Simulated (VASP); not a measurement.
# How k-mesh and PAW data sets change a VASP run on CaF2 (Fluorite), part 3 of 3

Aim: find what the k-mesh and PAW data sets change for CaF2 (Fluorite), and what they cost. The series runs use r2SCAN. The start is a cell from a database of measured crystal structures.

VASP 6.6.1, plane waves and PAW; the level of theory is named at each step.

So far. Step 13 (PAW data sets: recommended 54: Ca sv F): With 24 valence electrons the pressure is -0.54 GPa, +0.39 GPa from the first of the series, after 14 cycles in 69 s. Step 14 (PAW data sets: GW 64: Ca sv GW F GW): With 24 valence electrons the pressure is -1.30 GPa, -0.37 GPa from the first of the series, after 17 cycles in 90 s.

**15. PAW data sets: hard 64: Ca sv F h**

This step: r2SCAN; plane waves and PAW (Ca_sv, F_h) (VASP 6.6.1).

Input file INCAR:

```
SYSTEM = CaF2
PREC = Accurate
ENCUT = 1010
EDIFF = 1E-06
NELM = 100
ISMEAR = -1
SIGMA = 0.05
LREAL = .FALSE.
ALGO = Normal
METAGGA = R2SCAN
LASPH = .TRUE.
NBANDS = 18
LORBIT = 11
LWAVE = .FALSE.
LCHARG = .FALSE.
KPAR = 4
ISIF = 2
```

Input file POSCAR:

```
CaF2
1.0
    0.0000000000      2.7310000000      2.7310000000
    2.7310000000      0.0000000000      2.7310000000
    2.7310000000      2.7310000000      0.0000000000
Ca F
1 2
Direct
    0.0000000000      0.0000000000      0.0000000000
    0.2500000000      0.2500000000      0.2500000000
    0.7500000000      0.7500000000      0.7500000000
```

Input file KPOINTS:

```
Automatic mesh
0
Gamma
8 8 8
0 0 0
```

The projector-augmented-wave data sets are Ca_sv and F_h (PBE family, release 64).

The run is started by

```
$ mpirun -np 4 vasp_std
```

The program printed:

```text
[... set-up lines as in an earlier step ...]
 entering main loop
       N       E                     dE             d eps       ncg     rms          rms(c)
DAV:   1     0.334437463293E+03    0.33444E+03   -0.19875E+04  1044   0.231E+03
DAV:   2     0.521585207939E+00   -0.33392E+03   -0.32413E+03  1322   0.484E+02
DAV:   3    -0.352250966429E+02   -0.35747E+02   -0.35007E+02  1156   0.153E+02
DAV:   4    -0.365702097254E+02   -0.13451E+01   -0.13432E+01  1858   0.271E+01
[...]
DAV:  11    -0.259772501554E+02    0.14669E-03   -0.19158E-03  1366   0.368E-01    0.347E-02
DAV:  12    -0.259772457696E+02    0.43858E-05   -0.15673E-04  1104   0.105E-01    0.361E-03
DAV:  13    -0.259772457999E+02   -0.30383E-07   -0.43430E-06  1482   0.208E-02
   1 F= -.25977246E+02 E0= -.25977246E+02  d E =-.952511E-10
```

Run time: 2.2 min. Hardware: 4 MPI ranks of AMD EPYC 7R43, shared host; peak memory 0.99 GiB.

OUTCAR, selected parts (step 15):

```text
  Total       -0.0944205     -0.0944205     -0.0944205      0.0000000     -0.0000000     -0.0000000
  in kB       -3.7134856     -3.7134856     -3.7134856      0.0000000     -0.0000000     -0.0000000
  external PRESSURE =      -3.7134856 kB  Pullay stress =       0.0000000 kB

 POSITION                                       TOTAL-FORCE (eV/Angst)
 -----------------------------------------------------------------------------------
      0.00000      0.00000      0.00000        -0.000000     -0.000000     -0.000000
      1.36550      1.36550      1.36550         0.000000     -0.000000      0.000000
      4.09650      4.09650      4.09650        -0.000000      0.000000      0.000000
 -----------------------------------------------------------------------------------
    total drift:                               -0.000000     -0.000000      0.000000

  FREE ENERGIE OF THE ION-ELECTRON SYSTEM (eV)
  ---------------------------------------------------
  free  energy   TOTEN  =       -25.9772457999 eV

  energy  without entropy=      -25.9772457999  energy(sigma->0) =      -25.97724580

[... 1 part as in an earlier step ...]

[... 2 further parts left out ...]
[key lines of the parts left out:]
E-fermi :  -0.0960
```

With 24 valence electrons the pressure is -0.37 GPa, +0.56 GPa from the first of the series, after 13 cycles in 2.2 min.

**16. PAW data sets: soft 64: Ca sv F s**

This step: r2SCAN; plane waves and PAW (Ca_sv, F_s) (VASP 6.6.1).

INCAR: that of step 15 with these lines changed.

```diff
@@ -2,3 +2,3 @@
 PREC = Accurate
-ENCUT = 1010
+ENCUT = 400
 EDIFF = 1E-06
```

POSCAR is that of step 15.

KPOINTS is that of step 15.

Potentials, in the order of the species: Ca_sv and F_s (PBE family, release 64).

The run is started by

```
$ mpirun -np 4 vasp_std
```

The program printed:

```text
[... set-up lines as in an earlier step ...]
 entering main loop
       N       E                     dE             d eps       ncg     rms          rms(c)
DAV:   1     0.187713939745E+03    0.18771E+03   -0.11899E+04  1044   0.117E+03
DAV:   2    -0.247661805580E+02   -0.21248E+03   -0.20785E+03  1092   0.393E+02
DAV:   3    -0.316357576368E+02   -0.68696E+01   -0.68442E+01  1396   0.760E+01
DAV:   4    -0.319085118558E+02   -0.27275E+00   -0.27244E+00  1542   0.102E+01
[...]
DAV:  12    -0.259228159308E+02    0.13927E-04   -0.25742E-05  1246   0.556E-02    0.414E-02
DAV:  13    -0.259228049991E+02    0.10932E-04   -0.78541E-05  1096   0.822E-02    0.797E-03
DAV:  14    -0.259228044849E+02    0.51415E-06   -0.10627E-06   686   0.117E-02
   1 F= -.25922804E+02 E0= -.25922804E+02  d E =-.431517E-11
```

Run time: 51 s. Hardware: 4 MPI ranks; peak memory 0.5 GiB; 3.2 min of CPU time.

Parts of OUTCAR (step 16):

```text
  Total       -0.1712012     -0.1712012     -0.1712012      0.0000000      0.0000000      0.0000000
  in kB       -6.7332105     -6.7332105     -6.7332105      0.0000000      0.0000000      0.0000000
  external PRESSURE =      -6.7332105 kB  Pullay stress =       0.0000000 kB

 POSITION                                       TOTAL-FORCE (eV/Angst)
 -----------------------------------------------------------------------------------
      0.00000      0.00000      0.00000        -0.000000     -0.000000     -0.000000
      1.36550      1.36550      1.36550         0.000000      0.000000      0.000000
      4.09650      4.09650      4.09650        -0.000000     -0.000000     -0.000000
 -----------------------------------------------------------------------------------
    total drift:                                0.000000      0.000000      0.000000

  FREE ENERGIE OF THE ION-ELECTRON SYSTEM (eV)
  ---------------------------------------------------
  free  energy   TOTEN  =       -25.9228044849 eV

  energy  without entropy=      -25.9228044849  energy(sigma->0) =      -25.92280448

[... 1 part as in an earlier step ...]

[... 2 further parts left out ...]
[key lines of the parts left out:]
E-fermi :  -0.1270
```

With 24 valence electrons the pressure is -0.67 GPa, +0.25 GPa from the first of the series, after 14 cycles in 51 s.

**17. The PAW data sets series as a table**

This step: convergence of r2SCAN results with the datasets; plane waves and PAW (VASP 6.6.1).

Derived from the runs above.

Results of the series, by row:

| setting | status | pressure (GPa) | gap (eV) | SCF cycles | wall time (s) |
| --- | --- | --- | --- | --- | --- |
| minimal 64: Ca_pv F, 520 eV | converged | -0.9268 | 7.889 | 14 | 72 |
| recommended 64: Ca_sv F, 520 eV | converged | -0.5415 | 7.946 | 14 | 73 |
| recommended 54: Ca_sv F, 520 eV | converged | -0.5415 | 7.946 | 14 | 69 |
| gw 64: Ca_sv_GW F_GW, 640 eV | converged | -1.301 | 7.952 | 17 | 90 |
| hard 64: Ca_sv F_h, 1010 eV | converged | -0.3713 | 7.954 | 13 | 133 |
| soft 64: Ca_sv F_s, 400 eV | converged | -0.6733 | 7.93 | 14 | 51 |

**18. Summary of results**

* k-mesh from which the energy stays within 10 meV/atom of the reference: 3 3 3
* k-mesh from which the energy stays within 1 meV/atom of the reference: 3 3 3
* k-mesh from which the pressure stays within 0.2 GPa of the reference: 3 3 3
* spread of the pressure over the k-mesh: 0.467 GPa
* spread of the energy over the k-mesh: 11.1 meV/atom
* spread of the pressure over the PAW data sets: 0.929 GPa

What this shows: From 3 3 3 on, the energy stays within 1 meV an atom of the reference, at 11 % of its time. The pressure holds within 0.2 GPa from 3 3 3 on. The gap in the table jumps with the points that each mesh happens to hold, and is no measure of convergence. The choice of data set moves the pressure between -1.30 GPa (gw 64: Ca_sv_GW F_GW) and -0.37 GPa (hard 64: Ca_sv F_h); the cutoffs differ too (1010, 400, 520 and 640 eV). The gap moves by up to 0.07 eV. Differences are taken from the run with 13 13 13, which is itself not the exact limit. Data sets differ in their zero of energy, so energies are not compared. Forces vanish by symmetry in this cell, so the series can't test them.

[Lines on the potential files, build, host, timing and source positions are cut from VASP's logs without a mark.]

[Logs are printed without paths, hosts, clocks, repeated set-up lines and the standing remarks that a program may print on its own settings, such as how far it seeks lower states.]

[Hosts, paths, dates, database ids (printed as entryN), source tags and the programs' standing remarks are cut or masked in the printed files.]

[A measured line is paired with the nearest computed mode of its activity, which favours agreement.]

[In band tables of VASP the shares of atoms and orbitals are scaled to a sum of 1 inside the atoms' spheres.]
